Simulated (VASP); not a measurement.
# Mg on the Ga site in GaN, part 8 of 8

Aim: the formation energy and local structure of Mg on the Ga site in GaN. The start is a cell from a database of measured crystal structures.

VASP 6.6.1, plane waves and PAW; the level of theory is named at each step.

So far. Step 8 (Relaxing the defect, spin collinear, charge 0): Levels at the Fermi energy are partly filled: the carrier is shared among close levels or spread over a band.

The database entry behind the starting cell differs from later determinations by our own check (about 0.3 % short, ideal inner coordinate), so it need not match the best structure at ambient conditions.

## 9. Relaxing the defect, charge -1 (continued)

Level of this step: PBEsol; plane waves and PAW (Mg, Ga, N) (VASP).

OUTCAR, selected parts (step 9):

```text
NELECT = 1200

 ion  position               nearest neighbor table
   1  0.135  0.068  0.167- 226 1.94 238 1.95 151 1.96 241 2.00  91 3.12  19 3.18   4 3.20  76 3.21
                            16 3.21  61 3.21  88 3.22  90 3.24  73 3.26  78 3.26  93 3.26  13 3.27
   2  0.133  0.067  0.500- 227 1.97 239 1.97 242 1.97 152 1.97  76 3.19  77 3.21  89 3.21  92 3.21
                            14 3.22   5 3.22  74 3.22  20 3.22  62 3.22  17 3.22  91 3.26  88 3.27
   3  0.133  0.067  0.833- 228 1.97 240 1.97 243 1.97 153 1.97  78 3.15  90 3.17  93 3.18  77 3.21
                            89 3.21  92 3.21  15 3.22   6 3.22  75 3.22  21 3.22  63 3.22  18 3.22
   4  0.134  0.267  0.167- 154 1.96 244 1.96 229 1.98 226 1.98  94 3.19   1 3.20  79 3.20  61 3.21
                            22 3.21  96 3.22   7 3.22  64 3.23  81 3.23  76 3.23  19 3.24  78 3.28
   5  0.133  0.267  0.500- 230 1.97 227 1.97 245 1.97 155 1.97  79 3.21  80 3.21  77 3.21  94 3.21
                            95 3.21   8 3.22   2 3.22  62 3.22  23 3.22  65 3.22  20 3.22  76 3.22
   6  0.133  0.267  0.833- 231 1.97 228 1.97 246 1.97 156 1.97  78 3.17  80 3.21  81 3.21  77 3.21
                            95 3.21  96 3.21   3 3.22   9 3.22  24 3.22  63 3.22  21 3.22  66 3.22
   7  0.133  0.467  0.166- 232 1.97 229 1.97 247 1.97 157 1.97  82 3.21  84 3.21  79 3.21  97 3.21
                            81 3.21  99 3.21  10 3.22  25 3.22  64 3.22  22 3.22  67 3.22   4 3.22
   8  0.133  0.467  0.500- 233 1.97 230 1.97 248 1.97 158 1.97  82 3.21  83 3.21  79 3.21  80 3.21
                            97 3.21  98 3.21  11 3.22   5 3.22  26 3.22  65 3.22  23 3.22  68 3.22
   9  0.133  0.467  0.833- 234 1.97 231 1.97 249 1.97 159 1.97  83 3.21  84 3.21  80 3.21  98 3.21
                            81 3.21  99 3.21  12 3.22   6 3.22  27 3.22  66 3.22  24 3.22  69 3.22
  10  0.133  0.667  0.166- 235 1.97 232 1.97 250 1.97 160 1.97  13 3.18  85 3.21  87 3.21  82 3.21
                           100 3.21  84 3.21 102 3.21   7 3.22  67 3.22  28 3.22  25 3.22  70 3.22
  11  0.133  0.667  0.500- 236 1.97 233 1.97 251 1.97 161 1.97  85 3.21  86 3.21  82 3.21  83 3.21
                           100 3.21 101 3.21   8 3.22  14 3.22  68 3.22  29 3.22  26 3.22  71 3.22
  12  0.133  0.667  0.833- 237 1.97 234 1.97 252 1.97 162 1.97  86 3.21  87 3.21  83 3.21 101 3.21
                            84 3.21 102 3.21   9 3.22  15 3.22  69 3.22  30 3.22  27 3.22  72 3.22
  13  0.131  0.863  0.167- 235 1.92 238 1.96 163 1.97 253 2.00  88 3.16  70 3.17  85 3.18  10 3.18
[...]
299  0.867  0.933  0.459-  74 1.97  62 1.97  59 1.97 148 1.97
 300  0.867  0.933  0.792-  75 1.97  63 1.97  60 1.97 149 1.97

 E-fermi :   2.9650

 k-point     1 :       0.0000    0.0000    0.0000
  band No.  band energies     occupation
    ...
    596       2.4741      2.00000
    597       2.4745      2.00000
    598       2.6520      2.00000
    599       2.6895      2.00000
    600       2.6898      2.00000
    601       4.3944      0.00000
    602       6.0856      0.00000
    603       6.0994      0.00000
    604       6.2673      0.00000
    605       6.2810      0.00000
    ...

  Total      -50.4440561    -50.8764338    -56.1805163     -0.5539766     -0.0601204     -0.0327355
  in kB      -22.9616724    -23.1584868    -25.5728566     -0.2521651     -0.0273663     -0.0149009
  external PRESSURE =     -23.8976719 kB  Pullay stress =       0.0000000 kB

 POSITION                                       TOTAL-FORCE (eV/Angst)
 -----------------------------------------------------------------------------------
      1.61422      0.93114      2.59577        -0.006539     -0.008116     -0.006247
      1.61009      0.92678      7.82510        -0.000570      0.016050      0.001493
      1.60990      0.93036     13.08840        -0.000579     -0.001233     -0.003834
     -0.00646      3.70177      2.60347        -0.002478     -0.000431     -0.006726
     -0.00048      3.71291      7.84720        -0.001508      0.000645     -0.006132
      0.00164      3.71569     13.07892         0.001691      0.001828      0.001631
     -1.60887      6.50333      2.61273        -0.001310      0.001449     -0.006971
     -1.60843      6.49985      7.84689         0.002674     -0.000714     -0.004211
     -1.60897      6.50154     13.08302         0.024725     -0.006001     -0.001901
     -3.21461      9.28368      2.61306         0.001079      0.003118      0.001576
     -3.21730      9.28708      7.84777         0.000319      0.000223     -0.003973
     -3.21766      9.28806     13.08293         0.007492      0.000786     -0.004162
     -4.83912     12.07138      2.60131        -0.002594      0.006873     -0.005417
     -4.82612     12.07234      7.84690        -0.002164     -0.002722     -0.000775
     -4.82570     12.07585     13.07904         0.001982      0.002328      0.002900
      4.82364      0.94244      2.60050        -0.007189      0.001642     -0.004752
      4.82662      0.92939      7.84651        -0.000389      0.004837     -0.002406
      4.82616      0.92796     13.07929        -0.001747      0.003841     -0.000175
      3.23028      3.70546      2.60213        -0.001104     -0.003102     -0.003331
      3.21821      3.71478      7.84659         0.006438     -0.003918     -0.001618
      3.21698      3.71655     13.07867        -0.000644     -0.000861      0.001607
      1.60922      6.49535      2.61207         0.000994      0.000265      0.005013
      1.60841      6.49858      7.84628         0.000074      0.003053     -0.003887
      1.60876      6.50123     13.08302        -0.002287      0.002102      0.002848
[...]
-----------------------------------------------------------------------------------
    total drift:                                0.069434     -0.058228      0.108906

  FREE ENERGIE OF THE ION-ELECTRON SYSTEM (eV)
  ---------------------------------------------------
  free  energy   TOTEN  =     -1953.7409161225 eV

  energy  without entropy=    -1953.7409161225  energy(sigma->0) =    -1953.74091612

[... 6 parts as in an earlier step ...]

[... 3 further parts left out ...]
```

Step by step:

| step | energy less that of the first step (eV) | largest force (eV/Å) |
| --- | --- | --- |
| 1 | 0.0000 | 2.3965 |
| 2 | -0.6755 | 0.6825 |
| 3 | -0.7449 | 0.6240 |
| 4 | -0.8185 | 0.2812 |
| 5 | -0.8188 | 0.2620 |
| 6 | -0.8371 | 0.1393 |
| 7 | -0.8397 | 0.1396 |
| 8 | -0.8475 | 0.0746 |
| 9 | -0.8476 | 0.0853 |
| 10 | -0.8502 | 0.0577 |
| 11 | -0.8502 | 0.0614 |
| 12 | -0.8514 | 0.0509 |
| 13 | -0.8515 | 0.0470 |
| 14 | -0.8518 | 0.0522 |
| 15 | -0.8519 | 0.0448 |
| 16 | -0.8521 | 0.0431 |
| 17 | -0.8522 | 0.0314 |
| 18 | -0.8524 | 0.0416 |
| 19 | -0.8524 | 0.0296 |

The atoms that moved most (Å):

| atom | dx | dy | dz | length |
| --- | --- | --- | --- | --- |
| N238 | -0.047 | -0.116 | -0.035 | 0.130 |
| N226 | -0.066 | 0.051 | -0.053 | 0.099 |
| Ga78 | -0.018 | 0.019 | 0.070 | 0.074 |
| Ga88 | -0.017 | 0.067 | 0.025 | 0.073 |
| Ga91 | 0.007 | -0.019 | 0.069 | 0.071 |
| N151 | -0.025 | 0.007 | 0.059 | 0.065 |
| Ga93 | -0.016 | 0.009 | 0.062 | 0.064 |
| N153 | -0.003 | -0.052 | -0.002 | 0.052 |

This step gave:

* electronic cycles: 110
* electrons: 1200
* free energy (TOTEN): -1953.7409 eV
* Fermi energy: 2.965 eV

The run ended after 19 ionic steps, 0.852 eV below its first step, once the forces on the free atoms met EDIFFG = -0.03.

The 4 first neighbours (N) lie 1.97 Å from the site in the perfect crystal and 2.04 Å on average from the atom on it after the relaxation (+3.7 %).

## 10. Putting the energies together

This step: point defect, PBEsol; plane waves and PAW (VASP 6.6.1).

Derived from the runs above.

This step gave:

* formation energy of the neutral defect: 1.167 eV
* gap of the perfect supercell, on its mesh: 1.743 eV
* dielectric constant in the correction: 10.94
* host formation enthalpy: -0.6073 eV/atom

Formation energy by charge state (Ga from its element, Mg from its element; gap 1.74 eV):

| charge | at valence top (eV) | at conduction bottom (eV) | correction included (eV) |
| --- | --- | --- | --- |
| 0 | 1.17 | 1.17 | 0.00 |
| −1 | 1.31 | -0.44 | 0.09 |

Fermi level (eV), lowest formation energy (eV) and a bar from the least value:
```
     0.00       1.17 ##############################
     0.16       1.15 ##############################
     0.32       0.99 ###########################
     0.47       0.83 ########################
     0.63       0.67 #####################
     0.79       0.52 ##################
     0.95       0.36 ###############
     1.11       0.20 ############
     1.27       0.04 #########
     1.43      -0.12 ######
     1.58      -0.28 ###
     1.74      -0.44
```

The formation energy is the energy of the relaxed defect cell less that of the perfect cell, with each removed atom booked to its reference and each added atom taken from it. For charge q, q times the Fermi level (the perfect cell's valence-band top plus E_F) and an image-charge term are added.

References, in eV an atom: Mg -1.721 (crystal P6_3/mmc), Ga -3.339 (crystal Cmce) and N -8.508 (N2 molecule). They were run at the supercell's cutoff and functional, without U, and count both elements from their own phases.

By charge state:

| charge | formation energy, Fermi level at the valence-band top (eV) | of which image charge (eV) | shift of the far core potentials (eV) | moment (μB) | largest move from the displaced start (Å) |
| --- | --- | --- | --- | --- | --- |
| -1 | 1.308 | 0.086 | -0.051 | no spin | 0.13 |
| 0 | 1.167 | 0.000 | -0.042 | 0.00 | 0.11 |

The image-charge term is the point-charge Madelung energy over a dielectric constant of 10.94 (electrons and ions), scaled by 1 − (1 − 1/ε)/3. The potential shift aligns the single-particle levels and is not added to the energies; levels within 0.4 eV of an edge, or in cells whose shift exceeds 0.2 eV, are left out, since at this cell size they may be band states; some may be the defect's own.

Levels between neighbouring charges run, above the valence-band top: (0/-1) at 0.14 eV. The gap of the perfect cell on its mesh is 1.74 eV; a level outside it means that one of its two charges is never the lower one for a Fermi level in the gap.

## 11. Outcome

* formation energy at charge -1: 1.308 eV
* formation energy at charge 0: 1.167 eV
* gap of the perfect supercell, on its mesh: 1.74 eV
* host formation enthalpy: -0.607 eV/atom

What this shows: Mg on the Ga site costs 1.31 eV at charge -1 and 1.17 eV at charge 0 with the Fermi level at the valence-band top, with every exchanged atom at the energy of its element. At charge 0: The 4 first neighbours (N) lie 1.97 Å from the site in the perfect crystal and 2.04 Å on average from the atom on it after the relaxation (+3.8 %). At charge -1: The 4 first neighbours (N) lie 1.97 Å from the site in the perfect crystal and 2.04 Å on average from the atom on it after the relaxation (+3.7 %). With the Fermi level at the valence-band top the lowest of the charge states run is 0, and at the conduction-band bottom -1. Semilocal functionals make the gap too small, so transition levels near the band edges are uncertain. At charge 0 the unpaired carrier holds well under 1 μB and is spread over several levels, so that state is not a localised one at this level and the charge correction does not strictly apply between it and its neighbours. Where a line falls below zero the defect would form of itself and pin the Fermi level, or these elemental references lie outside the host's range of stability. The supercell of 300 atoms is small and sampled at the zone centre alone, so interactions between images remain.

Comparison with the measured values:

| quantity | measured | PBEsol |
| --- | --- | --- |
| lattice constant a (Å) | 3.189 | 3.217 (+0.9 %) |
| lattice constant c (Å) | 5.186 | 5.235 (+0.9 %) |
| band gap (direct gap) (eV) | 3.4 | 1.75 (-1.65 eV) |

Measured values from arxiv:1710.05670 (2017) and arxiv:2008.11387 (2020).

**Verdict.** The lattice constant a is off by +0.9 %: fair agreement. The lattice constant c is off by +0.9 %: fair agreement. The band gap is off by -1.65 eV: a clear miss. Local and semilocal functionals usually give gaps below the measured ones. Zero-point and thermal motion shift the measured gap. The grades are ours: good and fair within 0.7 and 1.5 % for the lattice constant a and 0.8 and 2 % for the lattice constant c. Zero-point motion and thermal expansion are not in the computed lattice constants. As a rule both would widen the computed cell, so the excess over experiment is if anything larger than shown.

Measured cost of this study's runs, whether or not they are used above (VASP), all on 1 × NVIDIA H100 80GB HBM3 (shared with other runs) with 1 MPI rank × 5 threads of AMD EPYC 7R13 (Zen 3), shared host:

| run | level | formula | atoms | charge | k-mesh | cutoff | wall time |
| --- | --- | --- | --- | --- | --- | --- | --- |
| DFPT phonons and dielectric response | PBEsol | GaN | 4 | 0 | 6×6×3 | 400 eV | 2.7 min |
| SCF | PBEsol | GaN | 300 | 0 | 1×1×1 | 400 eV | 91 s |
| relaxation of atoms | PBEsol, spin-polarised | MgGa149N150 | 300 | 0 | 1×1×1 | 400 eV | 38 min |
| relaxation of atoms | PBEsol | MgGa149N150 | 300 | -1 | 1×1×1 | 400 eV | 13 min |
| cell relaxation | PBEsol | GaN | 4 | 0 | 5×5×3 | 520 eV | 31 s |
| cell relaxation | PBEsol | Mg | 2 | 0 | 10×10×5 | 400 eV | 21 s |
| cell relaxation | PBEsol | Ga | 4 | 0 | 7×7×6 | 400 eV | 2.1 min |
| relaxation of atoms | PBEsol | N | 2 | 0 | 1×1×1 | 400 eV | 17 s |

[Lines on the potential files, build, host, timing and source positions are cut from VASP's logs without a mark.]

[Logs are printed without paths, hosts, clocks, repeated set-up lines and the standing remarks that a program may print on its own settings, such as how far it seeks lower states.]

[Hosts, paths, dates, database ids (printed as entryN), source tags and the programs' standing remarks are cut or masked in the printed files.]

[In band tables of VASP the shares of atoms and orbitals are scaled to a sum of 1 inside the atoms' spheres.]

[Runs that stopped without an error message from VASP are left out.]
